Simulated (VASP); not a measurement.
# Ta2O5 (Cm) in VASP: single point with r2SCAN

Aim: the single point of Ta2O5 with r2SCAN.

Program: VASP 6.6.1. These are calculated values, not measurements. Logs are shortened: lines on timing, memory, paths and dates and some standing lists are left out, and cuts for length are marked.

### 1 The cell of the first run

Symmetry: Cm, No. 8, monoclinic system. The conventional cell has a = 7.421 Å, b = 9.551 Å, c = 5.247 Å, α = 90.00°, β = 135.00°, γ = 90.00°. Within 2.2 Å of Ta (site symmetry 1) lie 5 O at 1.66 to 2.19 Å. Within 2.5 Å of O (site symmetry m) lie 2 Ta at 1.88 Å. Within 2.4 Å of O (site symmetry 1) lie 2 Ta at 1.80 to 2.05 Å and 1 O at 2.23 Å. O (site symmetry 1) has 2 Ta at 1.66 to 2.19 Å within 2.2 Å.

### 2 Single point, r2SCAN (mode 18 (619.7 1/cm) frozen in, largest displacement +0.263 Å)

File POSCAR:

```
Ta2O5
1.0
   -2.6235558931      2.6235558931      4.7757106043
    2.6235558931     -2.6235558931      4.7757106043
    2.6235558931      2.6235558931     -4.7757106043
Ta O
2 5
Direct
    0.1994621301      0.1980200558      0.0029877237
    0.8049676679      0.8035255936      0.0029877237
    0.0012283720      0.0004286047      0.0016569767
    0.4985213274      0.0314347760      0.0335713666
    0.0021365907      0.5350500392      0.0335713666
   -0.0222484473     -0.0384522240      0.4318091411
    0.4702613651      0.4540575884      0.4318091411
```

File INCAR.step1:

```
PREC = Accurate
ENCUT = 520
ISMEAR = 0
SIGMA = 0.05
LREAL = False
LASPH = True
NELM = 80
NBANDS = 35
GGA = PE
ALGO = Normal
EDIFF = 1E-4
LWAVE = True
LCHARG = False
```

File INCAR.step2:

```
PREC = Accurate
ENCUT = 520
EDIFF = 1E-6
ISMEAR = 0
SIGMA = 0.05
LREAL = False
LASPH = True
NELM = 80
ALGO = Normal
ISIF = 2
LWAVE = False
LCHARG = False
METAGGA = R2SCAN
LMIXTAU = True
NBANDS = 35
ISTART = 1
```

File KPOINTS:

```
Automatic mesh
0
Gamma
  8 8 8
```

Potentials or basis: VASP PAW PBE potentials, release 64 (Ta_pv, O).

Launch:

```sh
cat potpaw_PBE.64/Ta_pv/POTCAR potpaw_PBE.64/O/POTCAR > POTCAR
cp INCAR.step1 INCAR
mpirun -np 1 vasp_std > vasp.out
cp INCAR.step2 INCAR
mpirun -np 1 vasp_std > vasp.out
```

OUTCAR:

```text
PREC = Accurate
   ENCUT = 520
   EDIFF = 1E-6
   ISMEAR = 0
   LREAL = False
   LASPH = True
   NELM = 80
   ISIF = 2
   METAGGA = R2SCAN
   ISTART = 1

 ion  position               nearest neighbor table
   1  0.199  0.198  0.003-   7 1.66   4 1.80   3 1.88   5 2.05   6 2.19
   2  0.805  0.804  0.003-   6 1.66   5 1.80   3 1.88   4 2.05   7 2.19
   3  0.001  0.000  0.002-   2 1.88   1 1.88
   4  0.499  0.031  0.034-   1 1.80   2 2.05
   5  0.002  0.535  0.034-   2 1.80   1 2.05
   6  0.978  0.962  0.432-   2 1.66   1 2.19
   7  0.470  0.454  0.432-   1 1.66   2 2.19

  LATTYP: Found a body centered tetragonal cell.
 ALAT       =     5.2471117862
 C/A-ratio  =     1.8203197488

  Lattice vectors:

 A1 = (  -2.6235558931,   2.6235558931,   4.7757106043)
 A2 = (   2.6235558931,  -2.6235558931,   4.7757106043)
 A3 = (   2.6235558931,   2.6235558931,  -4.7757106043)

Analysis of symmetry for initial positions (statically):
=====================================================================
 Subroutine PRICEL returns:
 Original cell was already a primitive cell.

 Routine SETGRP: Setting up the symmetry group for a
 body centered tetragonal supercell.

 Subroutine GETGRP returns: Found  2 space group operations
 (whereof  2 operations were pure point group operations)
 out of a pool of 16 trial point group operations.

The static configuration has the point symmetry C_1h.

Analysis of symmetry for dynamics (positions and initial velocities):
=====================================================================
 Subroutine PRICEL returns:
 Original cell was already a primitive cell.

 Routine SETGRP: Setting up the symmetry group for a
 body centered tetragonal supercell.

 Subroutine GETGRP returns: Found  2 space group operations
 (whereof  2 operations were pure point group operations)
 out of a pool of 16 trial point group operations.

The dynamic configuration has the point symmetry C_1h.

 Subroutine INISYM returns: Found  2 space group operations
 (whereof  2 operations are pure point group operations),
 and found     1 'primitive' translations

----------------------------------------------------------------------------------------

                                     Primitive cell

  volume of cell :     131.4857

  direct lattice vectors                    reciprocal lattice vectors
    -2.623555893  2.623555893  4.775710604     0.000000000  0.190581036  0.104696461
     2.623555893 -2.623555893  4.775710604     0.190581036  0.000000000  0.104696461
     2.623555893  2.623555893 -4.775710604     0.190581036  0.190581036  0.000000000

  length of vectors
     6.047603064  6.047603064  6.047603064     0.217445350  0.217445350  0.269522286

  position of ions in fractional coordinates (direct lattice)
     0.199462130  0.198020056  0.002987724
     0.804967668  0.803525594  0.002987724
     0.001228372  0.000428605  0.001656977
     0.498521327  0.031434776  0.033571367
     0.002136591  0.535050039  0.033571367
     0.977751553  0.961547776  0.431809141
     0.470261365  0.454057588  0.431809141

  ion indices of the primitive-cell ions
   primitive index   ion index
                 1           1
                 2           2
                 3           3
                 4           4
                 5           5
                 6           6
                 7           7

----------------------------------------------------------------------------------------

 KPOINTS: Automatic mesh

Automatic generation of k-mesh.
 Grid dimensions read from file:
 generate k-points for:    8    8    8

 Generating k-lattice:

  Cartesian coordinates                     Fractional coordinates (reciprocal lattice)
     0.000000000  0.023822629  0.013087058     0.125000000  0.000000000 -0.000000000
     0.023822629  0.000000000  0.013087058     0.000000000  0.125000000 -0.000000000
     0.023822629  0.023822629  0.000000000     0.000000000  0.000000000  0.125000000

  Length of vectors
     0.027180669  0.027180669  0.033690286

  Shift w.r.t. Gamma in fractional coordinates (k-lattice)
     0.000000000  0.000000000  0.000000000

 Subroutine IBZKPT returns following result:
 ===========================================

 Found    150 irreducible k-points:

 Following reciprocal coordinates:
            Coordinates               Weight
  0.000000  0.000000  0.000000      1.000000
  0.125000  0.000000 -0.000000      4.000000
  0.000000  0.125000 -0.000000      4.000000
  0.250000  0.000000 -0.000000      4.000000
  0.000000  0.250000 -0.000000      4.000000
  0.375000  0.000000 -0.000000      4.000000
[... 16 lines left out ...]
  0.000000  0.375000  0.500000      4.000000
 -0.375000  0.125000  0.000000      4.000000
 [... further k-points ...]
   k-points           NKPTS =    150   k-points in BZ     NKDIM =    150   number of bands    NBANDS=     35
   number of dos      NEDOS =    301   number of ions     NIONS =      7
   total plane-waves  NPLWV = 110592
   dimension x,y,z NGX =    48 NGY =   48 NGZ =   48
   dimension x,y,z NGXF=    96 NGYF=   96 NGZF=   96
   ions per type =               2   5
   NGX,Y,Z   is equivalent  to a cutoff of  13.19, 13.19, 13.19 a.u.
   NGXF,Y,Z  is equivalent  to a cutoff of  26.39, 26.39, 26.39 a.u.
 SYSTEM =  unknown system
   PREC   = accura    normal or accurate (medium, high low for compatibility)
   ISTART =      1    job   : 0-new  1-cont  2-samecut
   ICHARG =      0    charge: 1-file 2-atom 10-const
   ISPIN  =      1    spin polarized calculation?
   LNONCOLLINEAR =      F non collinear calculations
   LSORBIT =      F    spin-orbit coupling
   LASPH  =      T    aspherical Exc in radial PAW
   ENCUT  =  520.0 eV  38.22 Ry    6.18 a.u.  11.24 11.24 11.24*2*pi/ulx,y,z
   NELM   =     80;   NELMIN=  2; NELMDL=  0     # of ELM steps
   EDIFF  = 0.1E-05   stopping-criterion for ELM
   LREAL  =      F    real-space projection
   EDIFFG = 0.1E-04   stopping-criterion for IOM
   NSW    =      0    number of steps for IOM
   IBRION =     -1    ionic relax: 0-MD 1-quasi-New 2-CG
   NFREE  =      0    steps in history (QN), initial steepest desc. (CG)
   ISIF   =      2    stress and relaxation
   ISYM   =      2    0-nonsym 1-usesym 2-fastsym
   POTIM  = 0.5000    time-step for ionic-motion
   TEBEG  =    0.0;   TEEND  =   0.0 temperature during run
   PSTRESS=    0.0 pullay stress
   NELECT =      52.0000    total number of electrons
   NUPDOWN=      -1.0000    fix difference up-down
   EMIN   =  10.00;   EMAX   =-10.00  energy-range for DOS
   EFERMI =   0.00;   METHOD = LEGACY
   ISMEAR =     0;   SIGMA  =   0.05  broadening in eV -4-tet -1-fermi 0-gaus
   EFERMI_NEDOS =   21; number of points for ismear=-14 and -15
   IALGO  =     38    algorithm
   IMIX   =      4    mixing-type and parameters
     AMIX     =   0.40;   BMIX     =  1.00
     AMIX_MAG =   1.60;   BMIX_MAG =  1.00
  volume/ion in A,a.u.               =      18.78       126.76
  Fermi-wavevector in a.u.,A,eV,Ry     =   1.201664  2.270816 19.646765  1.443996
  Thomas-Fermi vector in A             =   2.337467
   LORBIT       =      0    0 simple, 1 ext, 2 COOP (PROOUT), +10 PAW based schemes
   METAGGA = R2SCAN    functional components
   LHFCALC =     F    Hartree Fock is set to
   AEXX    =    0.0000 exact exchange contribution
   IVDW    =     0    specifies the selected vdW correction
   LEPSILON=     F    determine dielectric tensor
   LRPA    =     F    only Hartree local field effects (RPA)
 non-spin polarized calculation
 Gauss-broadening in eV      SIGMA  =   0.05
  energy-cutoff  :      520.00
  volume of cell :      131.49
 maximum number of plane-waves:      3568
 NGX is ok and might be reduce to    48
   NGX = 23   NGY = 23   NGZ = 23

 number of electron      52.0000002 magnetization

 Free energy of the ion-electron system (eV)
  ---------------------------------------------------
  ext. energy  EPLUGINS =         0.00000000
  ---------------------------------------------------
  free energy    TOTEN  =      -144.32942933 eV

  energy without entropy =     -144.32942933  energy(sigma->0) =     -144.32942933

 E-fermi :  -0.1520     XC(G=0):  -8.5407

 val. band max:       -0.3559969105   @ k =   0.5000   0.5000   0.5000
 cond. band min:       2.4384787597   @ k =   0.0000   0.0000   0.0000
 fundamental gap:      2.7944756702
 Fermi energy:        -0.1520003436

 k-point     1 :       0.0000    0.0000    0.0000
  band No.  band energies     occupation
      1     -36.7035      2.00000
      2     -36.6325      2.00000
      3     -36.2123      2.00000
      4     -36.1985      2.00000
      5     -36.1021      2.00000
      6     -36.0236      2.00000
[... 27 lines left out ...]
     34       7.2152      0.00000
     35       7.8819      0.00000

 k-point     2 :       0.1250    0.0000   -0.0000
  band No.  band energies     occupation
      1     -36.7008      2.00000
      2     -36.6344      2.00000
      3     -36.2172      2.00000
      4     -36.1919      2.00000
      5     -36.1007      2.00000
      6     -36.0280      2.00000
[... 27 lines left out ...]
     34       7.0747      0.00000
     35       7.7864      0.00000

 k-point     3 :       0.0000    0.1250   -0.0000
  band No.  band energies     occupation
      1     -36.7008      2.00000
      2     -36.6343      2.00000
      3     -36.2174      2.00000
      4     -36.1921      2.00000
      5     -36.1006      2.00000
      6     -36.0279      2.00000
[... 27 lines left out ...]
     34       7.0909      0.00000
     35       7.7825      0.00000
[... 723 lines left out ...]
 k-point    23 :       0.0000    0.3750    0.5000
  band No.  band energies     occupation
      1     -36.6933      2.00000
      2     -36.6369      2.00000
      3     -36.2352      2.00000
      4     -36.1657      2.00000
      5     -36.0921      2.00000
      6     -36.0530      2.00000
[... 27 lines left out ...]
     34       6.0546      0.00000
     35       6.4623      0.00000

 k-point    24 :      -0.3750    0.1250    0.0000
  band No.  band energies     occupation
      1     -36.6952      2.00000
      2     -36.6388      2.00000
      3     -36.2246      2.00000
      4     -36.1652      2.00000
      5     -36.0891      2.00000
      6     -36.0628      2.00000
[... 27 lines left out ...]
     34       6.5473      0.00000
     35       6.8107      0.00000

 [... further k-points ...]

------------------------ aborting loop because EDIFF is reached ----------------------------------------

  FORCE on cell =-STRESS in cart. coord.  units (eV):
  Direction    XX          YY          ZZ          XY          YZ          ZX
  --------------------------------------------------------------------------------------
  -------------------------------------------------------------------------------------
  Total       20.2574300     15.7371454      4.7342882      7.2964285      0.0000000      0.0000000
  in kB      246.8404295    191.7599485     57.6881534     88.9082946      0.0000000      0.0000000
  external PRESSURE =     165.4295105 kB  Pullay stress =       0.0000000 kB

 VOLUME and BASIS-vectors are now :
 -----------------------------------------------------------------------------
  energy-cutoff  :      520.00
  volume of cell :      131.49
      direct lattice vectors                 reciprocal lattice vectors
    -2.623555893  2.623555893  4.775710604     0.000000000  0.190581036  0.104696461
     2.623555893 -2.623555893  4.775710604     0.190581036  0.000000000  0.104696461
     2.623555893  2.623555893 -4.775710604     0.190581036  0.190581036  0.000000000

 POSITION                                       TOTAL-FORCE (eV/Angst)
 -----------------------------------------------------------------------------------
      0.00406      0.01162      1.88399        -3.290357     -6.995473     -2.161805
      0.00406      0.01162      7.66743        -3.290357     -6.995473      2.161805
      0.00225      0.00645      0.00000         0.002295     -0.076865     -0.000000
     -1.13735      1.31350      2.37059        -4.928797      1.010011      0.718018
      1.48620     -1.31005      2.40512        -4.928797      1.010011     -0.718018
      1.09036      1.17539      7.19934         8.218007      6.023894     -2.083898
      1.09036      1.17539      2.35208         8.218007      6.023894      2.083898
 -----------------------------------------------------------------------------------
    total drift:                                0.000184     -0.000299     -0.000014

  FREE ENERGIE OF THE ION-ELECTRON SYSTEM (eV)
  ---------------------------------------------------
  free  energy   TOTEN  =      -144.3294293252 eV

  energy  without entropy=     -144.3294293252  energy(sigma->0) =     -144.32942933
```

It took 67 min on 1 thread of AMD EPYC 7R43 (Zen 3), shared host; peak memory 0.68 GiB.

Results:

- Free energy: -144.3294 eV
- Pressure: 16.5 GPa
- Largest force: 10.400 eV/Å
- Band gap on the k mesh: 2.79 eV, indirect (least direct gap 2.81 eV)

Forces on the atoms (eV/Å):
```
Ta  -3.290 -6.995 -2.162
Ta  -3.290 -6.995  2.162
O    0.002 -0.077  0.000
O   -4.929  1.010  0.718
O   -4.929  1.010 -0.718
O    8.218  6.024 -2.084
O    8.218  6.024  2.084
```

Stress tensor (GPa, compression positive):
```
24.68  8.89  0.00
 8.89 19.18  0.00
 0.00  0.00  5.77
```

Caveat: the cell differs from its parent crystal (mode 18 (619.7 1/cm) frozen in, largest displacement +0.263 Å); the PAW data sets were made with another functional, which shifts forces and pressure a little; spin-orbit coupling is left out, which moves the levels of the heavy elements.
